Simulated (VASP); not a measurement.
# KHF2 (I4/mcm) in VASP: electric field gradients with LDA

Aim: the electric field gradients of KHF2 with LDA.

All numbers are computed with VASP 6.6.1; they aren't measurements. Logs are shortened: lines on timing, memory, paths and dates and some standing lists are left out, and cuts for length are marked.

## 1. The structure

The structure is tetragonal, space group I4/mcm (No. 140). Conventional cell: a = 5.670 Å, b = 5.670 Å, c = 6.810 Å, α = 90.00°, β = 90.00°, γ = 90.00°. K (site symmetry 422) is surrounded by 8 F at 2.77 Å. F (site symmetry m2m) has 1 H at 1.13 Å as nearest neighbours. Around H (site symmetry mmm) lie 2 F at 1.13 Å.

## 2. Electric field gradients, LDA

Contents of INCAR:

```
SYSTEM = KHF2
  ALGO = Normal
  EDIFF = 1E-8
  ENCUT = 520
  ISIF = 2
  ISMEAR = -1
  LASPH = .TRUE.
  LCHARG = .FALSE.
  LEFG = .TRUE.
  LREAL = .FALSE.
  LWAVE = .FALSE.
  NBANDS = 34
  NELM = 80
  PREC = Accurate
  SIGMA = 0.02
```

Contents of KPOINTS:

```
k-points
0
G
  4 4 4
  0 0 0
```

Contents of POSCAR:

```
KHF2
1.0
   -2.8350000000      2.8350000000      3.4050000000
    2.8350000000     -2.8350000000      3.4050000000
    2.8350000000      2.8350000000     -3.4050000000
K F H
2 4 2
Direct
    0.7500000000      0.7500000000      0.0000000000
    0.2500000000      0.2500000000      0.0000000000
    0.8592000000      0.6408000000      0.5000000000
    0.3592000000      0.8592000000      0.2184000000
    0.1408000000      0.3592000000      0.5000000000
    0.6408000000      0.1408000000      0.7816000000
    0.0000000000      0.5000000000      0.5000000000
    0.5000000000      0.0000000000      0.5000000000
```

Potentials or basis: VASP PAW LDA potentials, release 64 (K_sv, F, H).

Run with:

```
cat potpaw_LDA.64/K_sv/POTCAR potpaw_LDA.64/F/POTCAR potpaw_LDA.64/H/POTCAR > POTCAR
mpirun -np 1 vasp_std > vasp.out
```

OUTCAR:

```text
SYSTEM = KHF2
   EDIFF = 1E-8
   ENCUT = 520
   ISIF = 2
   ISMEAR = -1
   LASPH = .TRUE.
   LREAL = .FALSE.
   NELM = 80
   PREC = Accurate

 ion  position               nearest neighbor table
   1  0.750  0.750  0.000-   4 2.77   5 2.77   3 2.77   4 2.77   6 2.77   3 2.77   6 2.77   5 2.77
                             2 3.40   2 3.40
   2  0.250  0.250  0.000-   3 2.77   4 2.77   4 2.77   5 2.77   6 2.77   5 2.77   3 2.77   6 2.77
                             1 3.40   1 3.40
   3  0.859  0.641  0.500-   7 1.13   1 2.77   2 2.77   1 2.77   2 2.77
   4  0.359  0.859  0.218-   8 1.13   2 2.77   1 2.77   2 2.77   1 2.77
   5  0.141  0.359  0.500-   7 1.13   2 2.77   1 2.77   2 2.77   1 2.77
   6  0.641  0.141  0.782-   8 1.13   1 2.77   1 2.77   2 2.77   2 2.77
   7  0.000  0.500  0.500-   3 1.13   5 1.13
   8  0.500  0.000  0.500-   4 1.13   6 1.13

  LATTYP: Found a body centered tetragonal cell.
 ALAT       =     5.6700000000
 C/A-ratio  =     1.2010582011

  Lattice vectors:

 A1 = (  -2.8350000000,   2.8350000000,   3.4050000000)
 A2 = (   2.8350000000,  -2.8350000000,   3.4050000000)
 A3 = (   2.8350000000,   2.8350000000,  -3.4050000000)

Analysis of symmetry for initial positions (statically):
=====================================================================
 Subroutine PRICEL returns:
 Original cell was already a primitive cell.

 Routine SETGRP: Setting up the symmetry group for a
 body centered tetragonal supercell.

 Subroutine GETGRP returns: Found 16 space group operations
 (whereof  8 operations were pure point group operations)
 out of a pool of 16 trial point group operations.

The static configuration has the point symmetry C_4h.
 The point group associated with its full space group is D_4h.

Analysis of symmetry for dynamics (positions and initial velocities):
=====================================================================
 Subroutine PRICEL returns:
 Original cell was already a primitive cell.

 Routine SETGRP: Setting up the symmetry group for a
 body centered tetragonal supercell.

 Subroutine GETGRP returns: Found 16 space group operations
 (whereof  8 operations were pure point group operations)
 out of a pool of 16 trial point group operations.

The dynamic configuration has the point symmetry C_4h.
 The point group associated with its full space group is D_4h.

 Subroutine INISYM returns: Found 16 space group operations
 (whereof  8 operations are pure point group operations),
 and found     1 'primitive' translations

----------------------------------------------------------------------------------------

                                     Primitive cell

  volume of cell :     109.4670

  direct lattice vectors                    reciprocal lattice vectors
    -2.835000000  2.835000000  3.405000000     0.000000000  0.176366843  0.146842878
     2.835000000 -2.835000000  3.405000000     0.176366843  0.000000000  0.146842878
     2.835000000  2.835000000 -3.405000000     0.176366843  0.176366843  0.000000000

  length of vectors
     5.260083174  5.260083174  5.260083174     0.229495303  0.229495303  0.249420381

  position of ions in fractional coordinates (direct lattice)
     0.750000000  0.750000000  0.000000000
     0.250000000  0.250000000  0.000000000
     0.859200000  0.640800000  0.500000000
     0.359200000  0.859200000  0.218400000
     0.140800000  0.359200000  0.500000000
     0.640800000  0.140800000  0.781600000
     0.000000000  0.500000000  0.500000000
     0.500000000  0.000000000  0.500000000

  ion indices of the primitive-cell ions
   primitive index   ion index
                 1           1
                 2           2
                 3           3
                 4           4
                 5           5
                 6           6
                 7           7
                 8           8

----------------------------------------------------------------------------------------

 KPOINTS: k-points

Automatic generation of k-mesh.
 Grid dimensions read from file:
 generate k-points for:    4    4    4

 Generating k-lattice:

  Cartesian coordinates                     Fractional coordinates (reciprocal lattice)
     0.000000000  0.044091711  0.036710720     0.250000000  0.000000000 -0.000000000
     0.044091711  0.000000000  0.036710720     0.000000000  0.250000000 -0.000000000
     0.044091711  0.044091711  0.000000000     0.000000000  0.000000000  0.250000000

  Length of vectors
     0.057373826  0.057373826  0.062355095

  Shift w.r.t. Gamma in fractional coordinates (k-lattice)
     0.000000000  0.000000000  0.000000000

 Subroutine IBZKPT returns following result:
 ===========================================

 Found     13 irreducible k-points:

 Following reciprocal coordinates:
            Coordinates               Weight
  0.000000  0.000000  0.000000      1.000000
  0.250000  0.000000 -0.000000      8.000000
  0.500000  0.000000 -0.000000      4.000000
  0.250000  0.250000 -0.000000      8.000000
  0.500000  0.250000 -0.000000     16.000000
 -0.250000  0.250000  0.000000      4.000000
  0.500000  0.500000 -0.000000      2.000000
  0.250000  0.250000  0.250000      2.000000
 -0.250000  0.250000  0.250000      4.000000
  0.500000  0.500000  0.250000      4.000000
 -0.250000  0.500000  0.250000      8.000000
 -0.250000 -0.250000  0.250000      2.000000
  0.500000  0.500000  0.500000      1.000000
   k-points           NKPTS =     13   k-points in BZ     NKDIM =     13   number of bands    NBANDS=     34
   number of dos      NEDOS =    301   number of ions     NIONS =      8
   total plane-waves  NPLWV =  64000
   dimension x,y,z NGX =    40 NGY =   40 NGZ =   40
   dimension x,y,z NGXF=    80 NGYF=   80 NGZF=   80
   ions per type =               2   4   2
   NGX,Y,Z   is equivalent  to a cutoff of  12.64, 12.64, 12.64 a.u.
   NGXF,Y,Z  is equivalent  to a cutoff of  25.28, 25.28, 25.28 a.u.
 SYSTEM =  KHF2
   PREC   = accura    normal or accurate (medium, high low for compatibility)
   ISTART =      0    job   : 0-new  1-cont  2-samecut
   ICHARG =      2    charge: 1-file 2-atom 10-const
   ISPIN  =      1    spin polarized calculation?
   LNONCOLLINEAR =      F non collinear calculations
   LSORBIT =      F    spin-orbit coupling
   LASPH  =      T    aspherical Exc in radial PAW
   ENCUT  =  520.0 eV  38.22 Ry    6.18 a.u.   9.78  9.78  9.78*2*pi/ulx,y,z
   NELM   =     80;   NELMIN=  2; NELMDL= -5     # of ELM steps
   EDIFF  = 0.1E-07   stopping-criterion for ELM
   LREAL  =      F    real-space projection
   EDIFFG = 0.1E-06   stopping-criterion for IOM
   NSW    =      0    number of steps for IOM
   IBRION =     -1    ionic relax: 0-MD 1-quasi-New 2-CG
   NFREE  =      0    steps in history (QN), initial steepest desc. (CG)
   ISIF   =      2    stress and relaxation
   ISYM   =      2    0-nonsym 1-usesym 2-fastsym
   POTIM  = 0.5000    time-step for ionic-motion
   TEBEG  =    0.0;   TEEND  =   0.0 temperature during run
   PSTRESS=    0.0 pullay stress
   NELECT =      48.0000    total number of electrons
   NUPDOWN=      -1.0000    fix difference up-down
   EMIN   =  10.00;   EMAX   =-10.00  energy-range for DOS
   EFERMI =   0.00;   METHOD = LEGACY
   ISMEAR =    -1;   SIGMA  =   0.02  broadening in eV -4-tet -1-fermi 0-gaus
   EFERMI_NEDOS =   21; number of points for ismear=-14 and -15
   IALGO  =     38    algorithm
   IMIX   =      4    mixing-type and parameters
     AMIX     =   0.40;   BMIX     =  1.00
     AMIX_MAG =   1.60;   BMIX_MAG =  1.00
  volume/ion in A,a.u.               =      13.68        92.34
  Fermi-wavevector in a.u.,A,eV,Ry     =   1.243734  2.350316 21.046501  1.546874
  Thomas-Fermi vector in A             =   2.378032
   LORBIT       =      0    0 simple, 1 ext, 2 COOP (PROOUT), +10 PAW based schemes
   GGA     = CA    functional components
   LHFCALC =     F    Hartree Fock is set to
   AEXX    =    0.0000 exact exchange contribution
   IVDW    =     0    specifies the selected vdW correction
   LEPSILON=     F    determine dielectric tensor
   LRPA    =     F    only Hartree local field effects (RPA)
 non-spin polarized calculation
  energy-cutoff  :      520.00
  volume of cell :      109.47
 maximum number of plane-waves:      2981
   NGX = 19   NGY = 19   NGZ = 19

 number of electron      47.9999995 magnetization

 Free energy of the ion-electron system (eV)
  ---------------------------------------------------
  ext. energy  EPLUGINS =         0.00000000
  ---------------------------------------------------
  free energy    TOTEN  =       -37.28436712 eV

  energy without entropy =      -37.28436712  energy(sigma->0) =      -37.28436712

 E-fermi :  -3.4960     XC(G=0):  -9.1421

 val. band max:       -3.9206023751   @ k =   0.5000   0.5000   0.5000
 cond. band min:       2.7782631279   @ k =   0.0000   0.0000   0.0000
 fundamental gap:      6.6988655030
 Fermi energy:        -3.4960461269

 k-point     1 :       0.0000    0.0000    0.0000
  band No.  band energies     occupation
      1     -29.0660      2.00000
      2     -28.9456      2.00000
      3     -24.0476      2.00000
      4     -23.8803      2.00000
      5     -22.6766      2.00000
      6     -22.6766      2.00000
[... 26 lines left out ...]
     33       9.6405      0.00000
     34      10.4611      0.00000
[... 413 lines left out ...]
      4     -23.9060      2.00000
      5     -22.7023      2.00000
      6     -22.7023      2.00000
[... 26 lines left out ...]
     33       8.5059      0.00000
     34       9.4765      0.00000

------------------------ aborting loop because EDIFF is reached ----------------------------------------

  FORCE on cell =-STRESS in cart. coord.  units (eV):
  Direction    XX          YY          ZZ          XY          YZ          ZX
  --------------------------------------------------------------------------------------
  -------------------------------------------------------------------------------------
  Total       -1.2357460     -1.2357460     -2.3617861      0.0000000     -0.0000000      0.0000000
  in kB      -18.0865845    -18.0865845    -34.5674956      0.0000000     -0.0000000      0.0000000
  external PRESSURE =     -23.5802215 kB  Pullay stress =       0.0000000 kB

 VOLUME and BASIS-vectors are now :
 -----------------------------------------------------------------------------
  energy-cutoff  :      520.00
  volume of cell :      109.47
      direct lattice vectors                 reciprocal lattice vectors
    -2.835000000  2.835000000  3.405000000     0.000000000  0.176366843  0.146842878
     2.835000000 -2.835000000  3.405000000     0.176366843  0.000000000  0.146842878
     2.835000000  2.835000000 -3.405000000     0.176366843  0.176366843  0.000000000

 POSITION                                       TOTAL-FORCE (eV/Angst)
 -----------------------------------------------------------------------------------
      0.00000      0.00000      5.10750         0.000000     -0.000000     -0.000000
      0.00000      0.00000      1.70250         0.000000     -0.000000     -0.000000
      0.79834      2.03666      3.40500         0.430856     -0.430856      0.000000
      2.03666     -0.79834      3.40500        -0.430856     -0.430856      0.000000
      2.03666      0.79834      0.00000        -0.430856      0.430856     -0.000000
      0.79834      3.63334      0.00000         0.430856      0.430856     -0.000000
      2.83500      0.00000      0.00000         0.000000     -0.000000     -0.000000
      0.00000      2.83500      0.00000         0.000000     -0.000000     -0.000000
 -----------------------------------------------------------------------------------
    total drift:                                0.000000     -0.000000      0.000000

  FREE ENERGIE OF THE ION-ELECTRON SYSTEM (eV)
  ---------------------------------------------------
  free  energy   TOTEN  =       -37.2843671156 eV

  energy  without entropy=      -37.2843671155  energy(sigma->0) =      -37.28436712

 Electric field gradients (V/A^2)
---------------------------------------------------------------------
 ion       V_xx      V_yy      V_zz      V_xy      V_xz      V_yz
---------------------------------------------------------------------
   1      -0.721    -0.721     1.443    -0.000    -0.000    -0.000
   2      -0.721    -0.721     1.443    -0.000    -0.000    -0.000
   3      21.203    21.203   -42.405   -67.291    -0.003    -0.003
   4      21.203    21.203   -42.406    67.287    -0.002    -0.002
   5      21.203    21.203   -42.405   -67.291    -0.003    -0.003
   6      21.203    21.203   -42.406    67.287    -0.002    -0.002
   7       3.181     3.181    -6.362    -9.786     0.001     0.001
   8       3.181     3.181    -6.362     9.787     0.000     0.000
---------------------------------------------------------------------

 Electric field gradients after diagonalization (V/A^2)
 (convention: |V_zz| > |V_xx| > |V_yy|)
----------------------------------------------------------------------
 ion       V_xx      V_yy      V_zz     asymmetry (V_yy - V_xx)/ V_zz
----------------------------------------------------------------------
   1      -0.722    -0.721     1.443       0.000
   2      -0.722    -0.721     1.443       0.000
   3     -46.089   -42.405    88.494       0.042
   4     -46.084   -42.406    88.489       0.042
   5     -46.089   -42.405    88.494       0.042
   6     -46.084   -42.406    88.489       0.042
   7      -6.605    -6.362    12.967       0.019
   8      -6.606    -6.362    12.968       0.019
----------------------------------------------------------------------

           NMR quadrupolar parameters

 Cq : quadrupolar parameter    Cq=e*Q*V_zz/h
 eta: asymmetry parameters     (V_yy - V_xx)/ V_zz
 Q  : nuclear electric quadrupole moment in mb (millibarn)
----------------------------------------------------------------------
 ion       Cq(MHz)       eta       Q (mb)
----------------------------------------------------------------------
   1       0.003       0.000       1.000
   2       0.003       0.000       1.000
   3       0.214       0.042       1.000
   4       0.214       0.042       1.000
   5       0.214       0.042       1.000
   6       0.214       0.042       1.000
   7       0.031       0.019       1.000
   8       0.031       0.019       1.000
----------------------------------------------------------------------
```

Run time: 23 s. Hardware: 1 thread of Intel Xeon 6975P-C (Granite Rapids), shared host; peak memory 0.21 GiB.

Results:

```
Free energy            : -37.2844 eV
Pressure               : -2.4 GPa
Largest force          : 0.609 eV/Å
Band gap on the k mesh : 6.70 eV, indirect (least direct gap 6.76 eV)
```

Forces in eV/Å, atoms in the order of the input:
```
K    0.000  0.000  0.000
K    0.000  0.000  0.000
F    0.431 -0.431  0.000
F   -0.431 -0.431  0.000
F   -0.431  0.431  0.000
F    0.431  0.431  0.000
H    0.000  0.000  0.000
H    0.000  0.000  0.000
```

Electric field gradients, principal values (V/Å²):
| atom | Vxx | Vyy | Vzz |
| --- | --- | --- | --- |
| 1 K | -0.721 | -0.722 | 1.443 |
| 2 K | -0.721 | -0.722 | 1.443 |
| 3 F | -42.405 | -46.089 | 88.494 |
| 4 F | -42.406 | -46.084 | 88.489 |
| 5 F | -42.405 | -46.089 | 88.494 |
| 6 F | -42.406 | -46.084 | 88.489 |
| 7 H | -6.362 | -6.605 | 12.967 |
| 8 H | -6.362 | -6.606 | 12.968 |
